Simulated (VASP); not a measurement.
# LuAs (Fm-3m) in VASP: single point with PBEsol

Aim: the single point of LuAs with PBEsol.

Program: VASP 6.6.1. These are calculated values, not measurements. Logs are shortened: lines on timing, memory, paths and dates and some standing lists are left out, and cuts for length are marked.

## (1) The cell of the first run

The structure is cubic, space group Fm-3m (No. 225). The conventional cell has a = 5.676 Å, b = 5.676 Å, c = 5.676 Å, α = 90.00°, β = 90.00°, γ = 90.00°. Within 3.7 Å of Lu (site symmetry m-3m) lie 6 As at 2.84 Å. Within 3.7 Å of As (site symmetry m-3m) lie 6 Lu at 2.84 Å.

## (2) Single point, PBEsol

The input, INCAR:

```
PREC     = Accurate       # precision mode
ENCUT    = 520            # plane-wave cutoff, eV
EDIFF    = 1E-7           # SCF threshold, eV
ISMEAR   = -1             # smearing method
SIGMA    = 0.1            # smearing width, eV
LREAL    = False          # projectors in reciprocal space
LASPH    = True           # aspherical terms in the spheres
NELM     = 80             # most SCF steps
ALGO     = Normal         # electronic algorithm
ISIF     = 2              # what is computed and relaxed
LWAVE    = False          # write WAVECAR
LCHARG   = False          # write CHGCAR
GGA      = PS             # functional
NBANDS   = 22             # bands
```

The input, KPOINTS:

```
regular mesh
0
Gamma
  6 6 6
```

The input, POSCAR:

```
LuAs
1.0
    0.0000000000      2.8381900000      2.8381900000
    2.8381900000      0.0000000000      2.8381900000
    2.8381900000      2.8381900000      0.0000000000
Lu As
1 1
Direct
    0.5000000000      0.5000000000      0.5000000000
    0.0000000000      0.0000000000      0.0000000000
```

Potentials or basis: VASP PAW PBE potentials, release 64 (Lu, As).

Launch:

```bash
$ cat potpaw_PBE.64/Lu/POTCAR potpaw_PBE.64/As/POTCAR > POTCAR
$ mpirun -np 1 vasp_std > vasp.out
```

OUTCAR:

```text
PREC = Accurate
   ENCUT = 520
   EDIFF = 1E-7
   ISMEAR = -1
   LREAL = False
   LASPH = True
   NELM = 80
   ISIF = 2
   GGA = PS

 ion  position               nearest neighbor table
   1  0.500  0.500  0.500-   2 2.84   2 2.84   2 2.84   2 2.84   2 2.84   2 2.84
   2  0.000  0.000  0.000-   1 2.84   1 2.84   1 2.84   1 2.84   1 2.84   1 2.84

  LATTYP: Found a face centered cubic cell.
 ALAT       =     5.6763800000

  Lattice vectors:

 A1 = (   0.0000000000,   2.8381900000,   2.8381900000)
 A2 = (   2.8381900000,   0.0000000000,   2.8381900000)
 A3 = (   2.8381900000,   2.8381900000,   0.0000000000)

Analysis of symmetry for initial positions (statically):
=====================================================================
 Subroutine PRICEL returns:
 Original cell was already a primitive cell.

 Routine SETGRP: Setting up the symmetry group for a
 face centered cubic supercell.

 Subroutine GETGRP returns: Found 48 space group operations
 (whereof 48 operations were pure point group operations)
 out of a pool of 48 trial point group operations.

The static configuration has the point symmetry O_h .

Analysis of symmetry for dynamics (positions and initial velocities):
=====================================================================
 Subroutine PRICEL returns:
 Original cell was already a primitive cell.

 Routine SETGRP: Setting up the symmetry group for a
 face centered cubic supercell.

 Subroutine GETGRP returns: Found 48 space group operations
 (whereof 48 operations were pure point group operations)
 out of a pool of 48 trial point group operations.

The dynamic configuration has the point symmetry O_h .

 Subroutine INISYM returns: Found 48 space group operations
 (whereof 48 operations are pure point group operations),
 and found     1 'primitive' translations

----------------------------------------------------------------------------------------

                                     Primitive cell

  volume of cell :      45.7251

  direct lattice vectors                    reciprocal lattice vectors
[... 68 lines left out ...]
 SYSTEM =  unknown system
   PREC   = accura    normal or accurate (medium, high low for compatibility)
   ISTART =      0    job   : 0-new  1-cont  2-samecut
   ICHARG =      2    charge: 1-file 2-atom 10-const
   ISPIN  =      1    spin polarized calculation?
   LNONCOLLINEAR =      F non collinear calculations
   LSORBIT =      F    spin-orbit coupling
   LASPH  =      T    aspherical Exc in radial PAW
   ENCUT  =  520.0 eV  38.22 Ry    6.18 a.u.   7.46  7.46  7.46*2*pi/ulx,y,z
   NELM   =     80;   NELMIN=  2; NELMDL= -5     # of ELM steps
   EDIFF  = 0.1E-06   stopping-criterion for ELM
   LREAL  =      F    real-space projection
   EDIFFG = 0.1E-05   stopping-criterion for IOM
   NSW    =      0    number of steps for IOM
   IBRION =     -1    ionic relax: 0-MD 1-quasi-New 2-CG
   NFREE  =      0    steps in history (QN), initial steepest desc. (CG)
   ISIF   =      2    stress and relaxation
   ISYM   =      2    0-nonsym 1-usesym 2-fastsym
   POTIM  = 0.5000    time-step for ionic-motion
   TEBEG  =    0.0;   TEEND  =   0.0 temperature during run
   PSTRESS=    0.0 pullay stress
   NELECT =      30.0000    total number of electrons
   NUPDOWN=      -1.0000    fix difference up-down
   EMIN   =  10.00;   EMAX   =-10.00  energy-range for DOS
   EFERMI =   0.00;   METHOD = LEGACY
   ISMEAR =    -1;   SIGMA  =   0.10  broadening in eV -4-tet -1-fermi 0-gaus
   EFERMI_NEDOS =   21; number of points for ismear=-14 and -15
   IALGO  =     38    algorithm
   IMIX   =      4    mixing-type and parameters
     AMIX     =   0.40;   BMIX     =  1.00
     AMIX_MAG =   1.60;   BMIX_MAG =  1.00
  volume/ion in A,a.u.               =      22.86       154.28
  Fermi-wavevector in a.u.,A,eV,Ry     =   1.422538  2.688206 27.532933  2.023614
  Thomas-Fermi vector in A             =   2.543231
   LORBIT       =      0    0 simple, 1 ext, 2 COOP (PROOUT), +10 PAW based schemes
   GGA     = PS    functional components
   LHFCALC =     F    Hartree Fock is set to
   AEXX    =    0.0000 exact exchange contribution
   IVDW    =     0    specifies the selected vdW correction
   LEPSILON=     F    determine dielectric tensor
   LRPA    =     F    only Hartree local field effects (RPA)
 non-spin polarized calculation
  energy-cutoff  :      520.00
  volume of cell :       45.73
 maximum number of plane-waves:      1247
 NGX is ok and might be reduce to    30
   NGX = 15   NGY = 15   NGZ = 15

 number of electron      30.0000006 magnetization

 Free energy of the ion-electron system (eV)
  ---------------------------------------------------
  ext. energy  EPLUGINS =         0.00000000
  ---------------------------------------------------
  free energy    TOTEN  =       -12.96837639 eV

  energy without entropy =      -12.95693749  energy(sigma->0) =      -12.96265694

 E-fermi :   3.3905     XC(G=0): -10.9111

 val. band max:        3.2518900317   @ k =   0.1667   0.1667   0.0000
 cond. band min:       3.4027399722   @ k =   0.3333   0.3333   0.0000
 fundamental gap:      0.1508499405
 Fermi energy:         3.3904623101

 k-point     1 :       0.0000    0.0000    0.0000
  band No.  band energies     occupation
      1     -52.4787      2.00000
      2     -23.1129      2.00000
      3     -23.1129      2.00000
      4     -23.1129      2.00000
      5      -7.9952      2.00000
      6      -1.2497      2.00000
[... 389 lines left out ...]
     21      10.6911      0.00000
     22      13.6396      0.00000

------------------------ aborting loop because EDIFF is reached ----------------------------------------

  FORCE on cell =-STRESS in cart. coord.  units (eV):
  Direction    XX          YY          ZZ          XY          YZ          ZX
  --------------------------------------------------------------------------------------
  -------------------------------------------------------------------------------------
  Total       -0.6924658     -0.6924658     -0.6924658      0.0000000      0.0000000     -0.0000000
  in kB      -24.2635583    -24.2635583    -24.2635583      0.0000000      0.0000000     -0.0000000
  external PRESSURE =     -24.2635583 kB  Pullay stress =       0.0000000 kB

 VOLUME and BASIS-vectors are now :
 -----------------------------------------------------------------------------
  energy-cutoff  :      520.00
  volume of cell :       45.73
      direct lattice vectors                 reciprocal lattice vectors
     0.000000000  2.838190000  2.838190000    -0.176168615  0.176168615  0.176168615
     2.838190000  0.000000000  2.838190000     0.176168615 -0.176168615  0.176168615
     2.838190000  2.838190000  0.000000000     0.176168615  0.176168615 -0.176168615

 POSITION                                       TOTAL-FORCE (eV/Angst)
 -----------------------------------------------------------------------------------
      2.83819      2.83819      2.83819         0.000000     -0.000000     -0.000000
      0.00000      0.00000      0.00000        -0.000000      0.000000      0.000000
 -----------------------------------------------------------------------------------
    total drift:                                0.000000     -0.000000      0.000000

  FREE ENERGIE OF THE ION-ELECTRON SYSTEM (eV)
  ---------------------------------------------------
  free  energy   TOTEN  =       -12.9683763877 eV

  energy  without entropy=      -12.9569374930  energy(sigma->0) =      -12.96265694
```

stdout:

```text
POSCAR found type information on POSCAR LuAs
 POSCAR found :  2 types and       2 ions
 scaLAPACK will be used
 -----------------------------------------------------------------------------
|                                                                             |
|                                                                             |
|     You enforced a specific xc type in the INCAR file but a different       |
|     I HOPE YOU KNOW WHAT YOU ARE DOING!                                     |
|                                                                             |
 -----------------------------------------------------------------------------

 LDA part: xc-table for (Slater+PW92), standard interpolation
 POSCAR, INCAR and KPOINTS ok, starting setup
 FFT: planning ... GRIDC
 FFT: planning ... GRID_SOFT
 FFT: planning ... GRID
 WAVECAR not read
 entering main loop
```

Run time: 33 s. Hardware: 1 thread of Intel Xeon Platinum 8488C (Sapphire Rapids), shared host; peak memory 0.18 GiB.

Results:

```
Free energy            : -12.9684 eV
Pressure               : -2.4 GPa
Band gap on the k mesh : zero (band 15 reaches 4.24 eV, above the bottom of band 16 at 3.02 eV)
```

Caveat: the PAW data sets were made with another functional, which shifts forces and pressure a little; spin-orbit coupling is left out, which moves the levels of the heavy elements.
